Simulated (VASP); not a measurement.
# Cu2P2O7 with r2SCAN: from relaxation to properties

Aim: relax Cu2P2O7, then compute properties on the relaxed cell. The steps: full relaxation (r2SCAN), second relaxation, density, ELF and potential (r2SCAN), band structure (r2SCAN), total and projected DOS (r2SCAN), volume scan with r2SCAN, fit for r2SCAN and electric field gradients (r2SCAN). The start is a cell from a database of measured crystal structures.

Program: VASP 6.6.1. Level of theory: r2SCAN, no spin polarisation; plane waves and PAW (Cu, P, O). Results are calculated unless marked as measured.

**1. Starting point**

Before any relaxation, the start is as follows. The structure is monoclinic, space group C2/c (No. 15). Conventional cell: a = 6.895 Å, b = 8.113 Å, c = 9.164 Å, α = 90.00°, β = 109.62°, γ = 90.00°. Nearest to Cu lie 5 O at 1.92 to 2.33 Å. Nearest to P lie 4 O at 1.50 to 1.58 Å. O has 2 P at 1.58 Å nearest. Nearest to O lie 1 P at 1.54 Å and 2 Cu at 1.98 to 1.99 Å. Nearest to O lie 1 P at 1.51 Å and 2 Cu at 1.94 to 2.33 Å. Nearest to O lie 1 P at 1.50 Å and 1 Cu at 1.92 Å. Farther neighbours and most contacts between anions are not listed.

**2. Full relaxation (r2SCAN)**

The start need not lie at this functional's minimum. ISIF = 3 frees volume, shape and positions, and EDIFFG sets the threshold on forces and stress at which the search stops. r2SCAN adds the kinetic-energy density, costs more than a GGA and is run with LASPH.

Contents of INCAR:

```
SYSTEM = Cu2P2O7
PREC = Accurate
ENCUT = 520
EDIFF = 1E-06
NELM = 100
ISMEAR = 0
SIGMA = 0.05
LREAL = Auto
ALGO = Normal
METAGGA = R2SCAN
LASPH = .TRUE.
NBANDS = 96
LORBIT = 11
LWAVE = .FALSE.
LCHARG = .FALSE.
KPAR = 8
IBRION = 2
NSW = 60
ISIF = 3
EDIFFG = -0.01
```

Contents of POSCAR:

```
Cu2P2O7
1.0
    3.4475000000     -4.0565000000      0.0000000000
    3.4475000000      4.0565000000      0.0000000000
   -3.0770914884      0.0000000000      8.6319409157
Cu P O
4 4 14
Direct
    0.6689800000      0.2947400000      0.5070600000
    0.7052600000      0.3310200000      0.9929400000
    0.3310200000      0.7052600000      0.4929400000
    0.2947400000      0.6689800000      0.0070600000
    0.1900400000      0.2050400000      0.2056600000
    0.7949600000      0.8099600000      0.2943400000
    0.8099600000      0.7949600000      0.7943400000
    0.2050400000      0.1900400000      0.7056600000
    0.9534000000      0.0466000000      0.2500000000
    0.0466000000      0.9534000000      0.7500000000
    0.3755000000      0.3759000000      0.3614000000
    0.6241000000      0.6245000000      0.1386000000
    0.6245000000      0.6241000000      0.6386000000
    0.3759000000      0.3755000000      0.8614000000
    0.0649000000      0.3767000000      0.1128000000
    0.6233000000      0.9351000000      0.3872000000
    0.9351000000      0.6233000000      0.8872000000
    0.3767000000      0.0649000000      0.6128000000
    0.3293000000      0.0277000000      0.1179000000
    0.9723000000      0.6707000000      0.3821000000
    0.6707000000      0.9723000000      0.8821000000
    0.0277000000      0.3293000000      0.6179000000
```

Contents of KPOINTS:

```
Automatic mesh
0
Gamma
5 5 3
0 0 0
```

Potentials, in the order of the species: Cu, P and O (PBE family, release 64).

Launch:

```console
$ mpirun -np 8 vasp_std
```

The program printed:

```text
[banner, memory and clock lines left out]
running    8 mpi-ranks, on    1 nodes
 distrk:  each k-point on    1 cores,    8 groups
 distr:  one band on    1 cores,    1 groups

 POSCAR found type information on POSCAR CuP O
 POSCAR found :  3 types and      22 ions
|                                                                             |
|           W    W    AA    RRRRR   N    N  II  N    N   GGGG   !!!           |
|           W    W   A  A   R    R  NN   N  II  NN   N  G    G  !!!           |
|           W    W  A    A  R    R  N N  N  II  N N  N  G       !!!           |
|           W WW W  AAAAAA  RRRRR   N  N N  II  N  N N  G  GGG   !            |
|           WW  WW  A    A  R   R   N   NN  II  N   NN  G    G                |
|           W    W  A    A  R    R  N    N  II  N    N   GGGG   !!!           |
|                                                                             |
|     For optimal performance we recommend to set                             |
|       NCORE = 2 up to number-of-cores-per-socket                            |
|     NCORE specifies how many cores store one orbital (NPAR=cpu/NCORE).      |
|     This setting can greatly improve the performance of VASP for DFT.       |
|     The default, NCORE=1 might be grossly inefficient on modern             |
|     multi-core architectures or massively parallel machines. Do your        |
|     Unfortunately you need to use the default for GW and RPA                |
|     calculations (for HF NCORE is supported but not extensively tested      |
|     yet).                                                                   |
|                                                                             |

|                                                                             |
|               ----> ADVICE to this user running VASP <----                  |
|                                                                             |
|     You enforced a specific xc type in the INCAR file but a different       |
|     [... a line on the potential file left out ...]
|     I HOPE YOU KNOW WHAT YOU ARE DOING!                                     |
|                                                                             |

 LDA part: xc-table for (None), standard interpolation
 POSCAR, INCAR and KPOINTS ok, starting setup
 FFT: planning ... GRIDC
 FFT: planning ... GRID_SOFT
 FFT: planning ... GRID
 WAVECAR not read
 entering main loop
       N       E                     dE             d eps       ncg     rms          rms(c)
DAV:   1     0.214473542955E+04    0.21447E+04   -0.66713E+04  4624   0.192E+03
DAV:   2     0.181476873510E+03   -0.19633E+04   -0.17779E+04  5016   0.559E+02
DAV:   3    -0.228623385041E+03   -0.41010E+03   -0.39316E+03  5304   0.261E+02
DAV:   4    -0.267333830290E+03   -0.38710E+02   -0.37939E+02  7192   0.869E+01
DAV:   5    -0.268381075783E+03   -0.10472E+01   -0.10397E+01  7480   0.173E+01    0.525E+01
DAV:   6    -0.205475720042E+03    0.62905E+02   -0.15024E+02  7568   0.110E+02    0.309E+01
DAV:   7    -0.201361749340E+03    0.41140E+01   -0.43686E+01  6248   0.160E+02    0.149E+01
DAV:   8    -0.201395099795E+03   -0.33350E-01   -0.80518E+00  8192   0.247E+01    0.361E+00
DAV:   9    -0.201474984080E+03   -0.79884E-01   -0.11509E+00  7856   0.119E+01    0.177E+00
DAV:  10    -0.201471443248E+03    0.35408E-02   -0.21804E-01  7592   0.754E+00    0.799E-01
DAV:  11    -0.201480400974E+03   -0.89577E-02   -0.35168E-02  7080   0.181E+00    0.376E-01
DAV:  12    -0.201480060390E+03    0.34058E-03   -0.77617E-03  7480   0.730E-01    0.223E-01
DAV:  13    -0.201480240879E+03   -0.18049E-03   -0.58480E-04  6976   0.172E-01    0.573E-02
DAV:  14    -0.201480207403E+03    0.33476E-04   -0.13525E-04  7272   0.896E-02    0.279E-02
DAV:  15    -0.201480197692E+03    0.97111E-05   -0.51552E-05  5952   0.351E-02    0.148E-02
DAV:  16    -0.201480196406E+03    0.12855E-05   -0.50418E-06  5424   0.230E-02    0.464E-03
DAV:  17    -0.201480196221E+03    0.18551E-06   -0.46427E-06  4200   0.107E-02
   1 F= -.20148020E+03 E0= -.20146707E+03  d E =-.201480E+03
 curvature:   0.00 expect dE= 0.000E+00 dE for cont linesearch  0.000E+00
 trial: gam= 0.00000 g(F)=  0.856E-01 g(S)=  0.294E-01 ort = 0.000E+00 (trialstep = 0.100E+01)
 search vector abs. value=  0.115E+00
 bond charge predicted
       N       E                     dE             d eps       ncg     rms          rms(c)
DAV:   1    -0.201569145623E+03   -0.88949E-01   -0.22774E+01  6584   0.265E+01    0.476E+00
DAV:   2    -0.201466674575E+03    0.10247E+00   -0.15515E+00  6584   0.203E+01    0.152E+00
DAV:   3    -0.201435395418E+03    0.31279E-01   -0.24306E-01  7408   0.937E+00    0.107E+00
DAV:   4    -0.201428597342E+03    0.67981E-02   -0.50455E-02  7336   0.282E+00    0.399E-01
DAV:   5    -0.201427719124E+03    0.87822E-03   -0.96653E-03  7080   0.525E-01    0.147E-01
DAV:   6    -0.201427693706E+03    0.25418E-04   -0.80912E-04  6272   0.249E-01    0.617E-02
DAV:   7    -0.201427694983E+03   -0.12769E-05   -0.22008E-04  6872   0.149E-01    0.344E-02
DAV:   8    -0.201427702656E+03   -0.76738E-05   -0.37220E-05  6832   0.685E-02    0.250E-02
DAV:   9    -0.201427702613E+03    0.43232E-07   -0.11204E-05  6880   0.314E-02    0.806E-03
DAV:  10    -0.201427700724E+03    0.18889E-05   -0.14869E-06  3408   0.237E-02    0.304E-03
DAV:  11    -0.201427701075E+03   -0.35106E-06   -0.58639E-06  5120   0.138E-02
   2 F= -.20142770E+03 E0= -.20141547E+03  d E =0.524951E-01
[... from here on, the cycles between the ionic steps are left out ...]
   3 F= -.20149954E+03 E0= -.20148660E+03  d E =-.193458E-01
   4 F= -.20151501E+03 E0= -.20150248E+03  d E =-.154675E-01
   5 F= -.20151517E+03 E0= -.20150260E+03  d E =-.156263E-01
   6 F= -.20151884E+03 E0= -.20150625E+03  d E =-.367176E-02
   7 F= -.20152092E+03 E0= -.20150833E+03  d E =-.575273E-02
   8 F= -.20152417E+03 E0= -.20151194E+03  d E =-.324460E-02
   9 F= -.20152482E+03 E0= -.20151248E+03  d E =-.390060E-02
  10 F= -.20152804E+03 E0= -.20151591E+03  d E =-.321784E-02
  11 F= -.20152808E+03 E0= -.20151598E+03  d E =-.325796E-02
  12 F= -.20152927E+03 E0= -.20151727E+03  d E =-.119161E-02
  13 F= -.20152931E+03 E0= -.20151733E+03  d E =-.122881E-02
  14 F= -.20153004E+03 E0= -.20151812E+03  d E =-.733924E-03
  15 F= -.20153035E+03 E0= -.20151850E+03  d E =-.103948E-02
  16 F= -.20153057E+03 E0= -.20151873E+03  d E =-.222613E-03
  17 F= -.20153096E+03 E0= -.20151913E+03  d E =-.609322E-03
  18 F= -.20153101E+03 E0= -.20151919E+03  d E =-.665483E-03
  19 F= -.20153117E+03 E0= -.20151932E+03  d E =-.158572E-03
  20 F= -.20153125E+03 E0= -.20151936E+03  d E =-.238185E-03
  21 F= -.20153128E+03 E0= -.20151939E+03  d E =-.324039E-04
  22 F= -.20153135E+03 E0= -.20151945E+03  d E =-.977758E-04
  23 F= -.20153136E+03 E0= -.20151946E+03  d E =-.105664E-03
 curvature:  -0.86 expect dE=-0.141E-03 dE for cont linesearch -0.181E-05
 trial: gam= 0.57067 g(F)=  0.896E-04 g(S)=  0.741E-04 ort = 0.303E-04 (trialstep = 0.328E+00)
 search vector abs. value=  0.341E-03
 bond charge predicted
       N       E                     dE             d eps       ncg     rms          rms(c)
DAV:   1    -0.201531388850E+03   -0.31085E-04   -0.73405E-03  4928   0.353E-01    0.488E-02
DAV:   2    -0.201531397817E+03   -0.89671E-05   -0.28245E-04  7032   0.123E-01    0.201E-02
DAV:   3    -0.201531394939E+03    0.28781E-05   -0.23037E-05  6744   0.702E-02    0.119E-02
DAV:   4    -0.201531393242E+03    0.16971E-05   -0.52505E-06  4720   0.407E-02    0.488E-03
DAV:   5    -0.201531393203E+03    0.38606E-07   -0.18148E-06  2896   0.170E-02
  24 F= -.20153139E+03 E0= -.20151951E+03  d E =-.359762E-04
 trial-energy change:   -0.000036  1 .order   -0.000043   -0.000059   -0.000028
 step:   0.6109(harm=  0.6109)  dis= 0.00057  next Energy=  -201.531413 (dE=-0.553E-04)
 reached required accuracy - stopping structural energy minimisation
```

Elapsed: 36 min, on 8 MPI ranks of Intel Xeon 6975P-C (Granite Rapids), shared host; peak memory 4.9 GiB; 4.3 h of CPU time.

The logs omit lines about the potential files and the build; timing stands in the text.

[end of part 1 of 9]

[Lines on the potential files, build, host, timing and source positions are cut from VASP's logs without a mark.]

[Logs are printed without paths, hosts, clocks, repeated set-up lines and the standing remarks that a program may print on its own settings, such as how far it seeks lower states.]

[Hosts, paths, dates, database ids (printed as entryN), source tags and the programs' standing remarks are cut or masked in the printed files.]

[A measured line is paired with the nearest computed mode of its activity, which favours agreement.]

[In band tables of VASP the shares of atoms and orbitals are scaled to a sum of 1 inside the atoms' spheres.]
